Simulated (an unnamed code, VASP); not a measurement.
# Cross-check of CsSnBr3 between VASP and the unnamed code

One calculation is typed for both programs; each brings its own data sets and cutoff. How far apart do they land?

Main program and level: unnamed code; plane waves, with VASP 6.6.1 beside it; electric field gradients at LDA, electric field gradients at PBE and electric field gradients at PBEsol.

## Step 1: Starting point

Symmetry: Pm-3m, No. 221, cubic system. Conventional cell: a = 5.839 Å, b = 5.839 Å, c = 5.839 Å, α = 90.00°, β = 90.00°, γ = 90.00°. Cs has 12 Br at 4.13 Å nearest. Nearest to Sn lie 6 Br at 2.92 Å. Br has 2 Sn at 2.92 Å and 4 Cs at 4.13 Å nearest. Farther neighbours and most contacts between anions are not listed.

As a file:

```cif
data_structure
_symmetry_space_group_name_H-M 'Pm-3m'
_symmetry_Int_Tables_number 221
_cell_length_a 5.8390
_cell_length_b 5.8390
_cell_length_c 5.8390
_cell_angle_alpha 90.000
_cell_angle_beta 90.000
_cell_angle_gamma 90.000
_cell_volume 199.07
loop_
_atom_site_label
_atom_site_type_symbol
_atom_site_symmetry_multiplicity
_atom_site_Wyckoff_symbol
_atom_site_fract_x
_atom_site_fract_y
_atom_site_fract_z
_atom_site_occupancy
Cs1 Cs 1 a 0.00000 0.00000 0.00000 1
Sn1 Sn 1 b 0.50000 0.50000 0.50000 1
Br1 Br 3 c 0.50000 0.00000 0.50000 1
```

## Step 2: VASP: electric field gradients, LDA

Field gradients test the density near the nuclei, where the PAW reconstruction matters most.

Lines of VASP's logs that name or quote its potential files are left out.

File INCAR:

```
SYSTEM = CsSnBr3
PREC = Accurate
ENCUT = 400
EDIFF = 1E-07
NELM = 100
ISMEAR = -1
SIGMA = 0.05
LREAL = .FALSE.
ALGO = Normal
GGA = CA
NBANDS = 28
LORBIT = 11
LWAVE = .FALSE.
LCHARG = .FALSE.
KPAR = 2
LEFG = .TRUE.
ICORELEVEL = 1
LASPH = .TRUE.
```

File POSCAR:

```
CsSnBr3
1.0
    5.8390056100      0.0000000000      0.0000000000
    0.0000000000      5.8390056100      0.0000000000
    0.0000000000      0.0000000000      5.8390056100
Cs Sn Br
1 1 3
Direct
    0.0000000000      0.0000000000      0.0000000000
    0.5000000000      0.5000000000      0.5000000000
    0.5000000000      0.0000000000      0.5000000000
    0.5000000000      0.5000000000      0.0000000000
    0.0000000000      0.5000000000      0.5000000000
```

File KPOINTS:

```
Automatic mesh
0
Gamma
5 5 5
0 0 0
```

Potentials, in the order of the species: Cs_sv, Sn_d and Br (PBE family, release 64).

Started as:

```console
mpirun -np 2 vasp_std
```

Numbers of over 12 decimals in the logs are rounded to 6 here.

The program printed:

```text
[banner, memory and clock lines left out]
running    2 mpi-ranks, on    1 nodes
 distrk:  each k-point on    1 cores,    2 groups
 distr:  one band on    1 cores,    1 groups

 POSCAR found type information on POSCAR CsSnBr
 POSCAR found :  3 types and       5 ions
|                                                                             |
|               ----> ADVICE to this user running VASP <----                  |
|                                                                             |
|     You enforced a specific xc type in the INCAR file but a different       |
|     [... a line on the potential file left out ...]
|     I HOPE YOU KNOW WHAT YOU ARE DOING!                                     |
|                                                                             |

 LDA part: xc-table for (Slater(with rela. corr.)+CA(PZ))
 , standard interpolation
 POSCAR, INCAR and KPOINTS ok, starting setup
 FFT: planning ... GRIDC
 FFT: planning ... GRID_SOFT
 FFT: planning ... GRID
 WAVECAR not read
 entering main loop
       N       E                     dE             d eps       ncg     rms          rms(c)
DAV:   1     0.353590201477E+03    0.35359E+03   -0.16728E+04   560   0.126E+03
DAV:   2     0.290499217106E+02   -0.32454E+03   -0.31244E+03   676   0.301E+02
DAV:   3    -0.165224158163E+02   -0.45572E+02   -0.45130E+02   636   0.124E+02
DAV:   4    -0.183544094129E+02   -0.18320E+01   -0.18223E+01   688   0.303E+01
DAV:   5    -0.184013300741E+02   -0.46921E-01   -0.46875E-01   720   0.445E+00    0.554E+00
DAV:   6    -0.179724387641E+02    0.42889E+00   -0.81125E-01   748   0.550E+00    0.302E+00
DAV:   7    -0.179304468546E+02    0.41992E-01   -0.29213E-01   736   0.266E+00    0.933E-01
DAV:   8    -0.179285584438E+02    0.18884E-02   -0.35791E-02   700   0.156E+00    0.167E-01
DAV:   9    -0.179281473167E+02    0.41113E-03   -0.36537E-03   824   0.401E-01    0.634E-02
DAV:  10    -0.179281622978E+02   -0.14981E-04   -0.29673E-04   712   0.911E-02    0.414E-02
DAV:  11    -0.179281522318E+02    0.10066E-04   -0.77847E-05   748   0.624E-02    0.898E-03
DAV:  12    -0.179281519151E+02    0.31669E-06   -0.96093E-06   700   0.139E-02    0.667E-03
DAV:  13    -0.179281519377E+02   -0.22563E-07   -0.42605E-07   668   0.358E-03
ion   1
     0.0000000     0.0000000     0.0000000    -0.0000000     0.0000000     0.0000000
     0.0000593     0.0000000     0.0000000    -0.0000000     0.0000000     0.0000000
     0.0000817     0.0000000     0.0000000    -0.0000000     0.0000000     0.0000000
     0.0001125     0.0000000     0.0000000    -0.0000000     0.0000000     0.0000000
     0.0001549     0.0000000     0.0000000    -0.0000000     0.0000000     0.0000000

     0.0000000     0.0000000     0.0000000    -0.0000000     0.0000000     0.0000000
     0.0000593     0.0000000     0.0000000    -0.0000000     0.0000000     0.0000000
     0.0000817     0.0000000     0.0000000    -0.0000000     0.0000000     0.0000000
     0.0001125     0.0000000     0.0000000    -0.0000000     0.0000000     0.0000000
     0.0001549     0.0000000     0.0000000    -0.0000000     0.0000000     0.0000000

ion   2
     0.0000000     0.0000000     0.0000000    -0.0000000    -0.0000000    -0.0000000
     0.0000571     0.0000000     0.0000000    -0.0000000    -0.0000000    -0.0000000
     0.0000787     0.0000000     0.0000000    -0.0000000    -0.0000000    -0.0000000
     0.0001083     0.0000000     0.0000000    -0.0000000    -0.0000000    -0.0000000
     0.0001492     0.0000000     0.0000000    -0.0000000    -0.0000000    -0.0000000

     0.0000000    -0.0000000    -0.0000000     0.0000000     0.0000000    -0.0000000
     0.0000571    -0.0000000    -0.0000000     0.0000000     0.0000000    -0.0000000
     0.0000787    -0.0000000    -0.0000000     0.0000000     0.0000000    -0.0000000
     0.0001083    -0.0000000    -0.0000000     0.0000000     0.0000000    -0.0000000
     0.0001492    -0.0000000    -0.0000000     0.0000000     0.0000000    -0.0000000

ion   3
     0.0000000    -0.0000000    -0.0000000     1.6724581     0.0000000     2.8967823
     0.0000501    -0.0000000    -0.0000000     1.6724580     0.0000000     2.8967823
     0.0000689    -0.0000000    -0.0000000     1.6724580     0.0000000     2.8967823
     0.0000949    -0.0000000    -0.0000000     1.6724580     0.0000000     2.8967822
     0.0001307    -0.0000000    -0.0000000     1.6724580     0.0000000     2.8967822

     0.0000000    -0.0000000     0.0000000    94.3727502     0.0000000   163.4583982
     0.0000501    -0.0000000     0.0000000    94.3682596     0.0000000   163.4506203
     0.0000689    -0.0000000     0.0000000    94.3657528     0.0000000   163.4462784
     0.0000949    -0.0000000     0.0000000    94.3616958     0.0000000   163.4392514
     0.0001307    -0.0000000     0.0000000    94.3551618     0.0000000   163.4279342

ion   4
     0.0000000     0.0000000    -0.0000000    -3.3449161    -0.0000000    -0.0000000
     0.0000501     0.0000000    -0.0000000    -3.3449161    -0.0000000    -0.0000000
     0.0000689     0.0000000    -0.0000000    -3.3449161    -0.0000000    -0.0000000
     0.0000949     0.0000000    -0.0000000    -3.3449160    -0.0000000    -0.0000000
     0.0001307     0.0000000    -0.0000000    -3.3449159    -0.0000000    -0.0000000

     0.0000000     0.0000000    -0.0000000  -188.7455005    -0.0000000    -0.0000000
     0.0000501     0.0000000    -0.0000000  -188.7365192    -0.0000000    -0.0000000
     0.0000689     0.0000000    -0.0000000  -188.7315056    -0.0000000    -0.0000000
     0.0000949     0.0000000    -0.0000000  -188.7233915    -0.0000000    -0.0000000
     0.0001307     0.0000000    -0.0000000  -188.7103236    -0.0000000    -0.0000000

ion   5
     0.0000000    -0.0000000    -0.0000000     1.6724581    -0.0000000    -2.8967823
     0.0000501    -0.0000000    -0.0000000     1.6724580    -0.0000000    -2.8967823
     0.0000689    -0.0000000    -0.0000000     1.6724580    -0.0000000    -2.8967823
     0.0000949    -0.0000000    -0.0000000     1.6724580    -0.0000000    -2.8967822
     0.0001307    -0.0000000    -0.0000000     1.6724580    -0.0000000    -2.8967822

     0.0000000     0.0000000     0.0000000    94.3727502     0.0000000  -163.4583982
     0.0000501     0.0000000     0.0000000    94.3682596     0.0000000  -163.4506203
     0.0000689     0.0000000     0.0000000    94.3657528     0.0000000  -163.4462784
     0.0000949     0.0000000     0.0000000    94.3616958     0.0000000  -163.4392514
     0.0001307     0.0000000     0.0000000    94.3551618     0.0000000  -163.4279342

   1 F= -.17928152E+02 E0= -.17928152E+02  d E =-.428216E-08
```

From OUTCAR (step 2):

```text
ion  position               nearest neighbor table
   1  0.000  0.000  0.000-
   2  0.500  0.500  0.500-   3 2.92   4 2.92   5 2.92   4 2.92   3 2.92   5 2.92
   3  0.500  0.000  0.500-   2 2.92   2 2.92
   4  0.500  0.500  0.000-   2 2.92   2 2.92
   5  0.000  0.500  0.500-   2 2.92   2 2.92

  LATTYP: Found a simple cubic cell.
 ALAT       =     5.8390056100

 Subroutine GETGRP returns: Found 48 space group operations
 (whereof 48 operations were pure point group operations)

The static configuration has the point symmetry O_h .

 Found     10 irreducible k-points:

   k-points           NKPTS =     10   k-points in BZ     NKDIM =     10   number of bands    NBANDS=     28

   dimension x,y,z NGX =    40 NGY =   40 NGZ =   40
   dimension x,y,z NGXF=    80 NGYF=   80 NGZF=   80

   ENCUT  =  400.0 eV  29.40 Ry    5.42 a.u.   9.52  9.52  9.52*2*pi/ulx,y,z

   NELECT =      44.0000    total number of electrons

 k-points in reciprocal lattice and weights: Automatic mesh
   0.00000000  0.00000000  0.00000000       0.008
   0.20000000  0.00000000  0.00000000       0.048
   0.40000000  0.00000000  0.00000000       0.048
   0.20000000  0.20000000  0.00000000       0.096
   0.40000000  0.20000000  0.00000000       0.192
   0.40000000  0.40000000  0.00000000       0.096
   0.20000000  0.20000000  0.20000000       0.064
   0.40000000  0.20000000  0.20000000       0.192
   0.40000000  0.40000000  0.20000000       0.192
   0.40000000  0.40000000  0.40000000       0.064

 the core state eigenenergies are
   1-  1s -35783.7842  2s  -5607.1753  2p  -5028.5697  3s  -1160.5780  3p   -974.4790
       3d   -701.5800  4s   -213.6999  4p   -154.2207  4d    -67.6959
   2-  1s -29001.9967  2s  -4373.4360  2p  -3925.0686  3s   -839.5486  3p   -693.0977
       3d   -467.8222  4s   -128.2703  4p    -84.0270
   3-  1s -13308.5458  2s  -1725.1183  2p  -1520.5046  3s   -230.4454  3p   -165.8651
       3d    -59.1294
   4-  1s -13308.5458  2s  -1725.1183  2p  -1520.5046  3s   -230.4454  3p   -165.8651
       3d    -59.1294
   5-  1s -13308.5458  2s  -1725.1183  2p  -1520.5046  3s   -230.4454  3p   -165.8651
       3d    -59.1294

 E-fermi :   1.7692

 k-point     1 :       0.0000    0.0000    0.0000
  band No.  band energies     occupation
    ...
     18      -1.1182      2.00000
     19      -1.1182      2.00000
     20      -0.9858      2.00000
     21      -0.9858      2.00000
     22      -0.9858      2.00000
     23       3.7621      0.00000
     24       4.8959      0.00000
     25       4.8959      0.00000
     26       5.6126      0.00000
     27       5.6126      0.00000
    ...

 k-point     2 :       0.2000    0.0000    0.0000
  band No.  band energies     occupation
    ...
     18      -1.1745      2.00000
     19      -1.1720      2.00000
     20      -1.0358      2.00000
     21      -1.0358      2.00000
     22      -0.9659      2.00000
     23       4.1678      0.00000
     24       5.1347      0.00000
     25       5.2123      0.00000
     26       5.4783      0.00000
     27       5.7602      0.00000
    ...

 k-point     3 :       0.4000    0.0000    0.0000
  band No.  band energies     occupation
    ...
     18      -1.2815      2.00000
     19      -1.2548      2.00000
     20      -1.0998      2.00000
     21      -1.0998      2.00000
     22      -0.3881      2.00000
     23       3.6088      0.00000
     24       5.0566      0.00000
     25       5.7166      0.00000
     26       5.8477      0.00000
     27       6.0792      0.00000
    ...

  Total       -2.4949476     -2.4949476     -2.4949476      0.0000000      0.0000000     -0.0000000
  in kB      -20.0796127    -20.0796127    -20.0796127      0.0000000      0.0000000     -0.0000000
  external PRESSURE =     -20.0796127 kB  Pullay stress =       0.0000000 kB

  energy-cutoff  :      400.00
  volume of cell :      199.07
      direct lattice vectors                 reciprocal lattice vectors
     5.839005610  0.000000000  0.000000000     0.171262038  0.000000000  0.000000000
     0.000000000  5.839005610  0.000000000     0.000000000  0.171262038  0.000000000
     0.000000000  0.000000000  5.839005610     0.000000000  0.000000000  0.171262038

 POSITION                                       TOTAL-FORCE (eV/Angst)
 -----------------------------------------------------------------------------------
      0.00000      0.00000      0.00000         0.000000      0.000000      0.000000
      2.91950      2.91950      2.91950         0.000000      0.000000      0.000000
      2.91950      0.00000      2.91950         0.000000      0.000000      0.000000
      2.91950      2.91950      0.00000         0.000000      0.000000      0.000000
      0.00000      2.91950      2.91950         0.000000      0.000000      0.000000
 -----------------------------------------------------------------------------------
    total drift:                                0.000000      0.000000     -0.000000

  FREE ENERGIE OF THE ION-ELECTRON SYSTEM (eV)
  ---------------------------------------------------
  free  energy   TOTEN  =       -17.9281519377 eV

  energy  without entropy=      -17.9281519334  energy(sigma->0) =      -17.92815194

 Electric field gradients after diagonalization (V/A^2)
 (convention: |V_zz| > |V_xx| > |V_yy|)
----------------------------------------------------------------------
 ion       V_xx      V_yy      V_zz     asymmetry (V_yy - V_xx)/ V_zz
----------------------------------------------------------------------
   1      -0.000    -0.000    -0.000      -0.723
   2       0.000    -0.000    -0.000       0.998
   3    -119.282  -119.282   238.564       0.000
   4    -119.282  -119.282   238.564       0.000
   5    -119.282  -119.282   238.564       0.000
----------------------------------------------------------------------

 total charge
# of ion       s       p       d       tot
------------------------------------------
    1        1.887   4.665   0.013   6.565
    2        1.409   0.603  10.003  12.015
    3        1.607   3.195   0.010   4.812
    4        1.607   3.195   0.010   4.812
    5        1.607   3.195   0.010   4.812
--------------------------------------------------
tot          8.118  14.852  10.045  33.015

[... 3 further parts left out ...]
```

These are scalar-relativistic Kohn-Sham levels of the ground state, with no core hole, so they are not binding energies.

(Continued in part 2 of 2.)

[Lines on the potential files, build, host, timing and source positions are cut from VASP's logs without a mark.]

[Logs are printed without paths, hosts, clocks, repeated set-up lines and the standing remarks that a program may print on its own settings, such as how far it seeks lower states.]

[Hosts, paths, dates, database ids (printed as entryN), source tags and the programs' standing remarks are cut or masked in the printed files.]
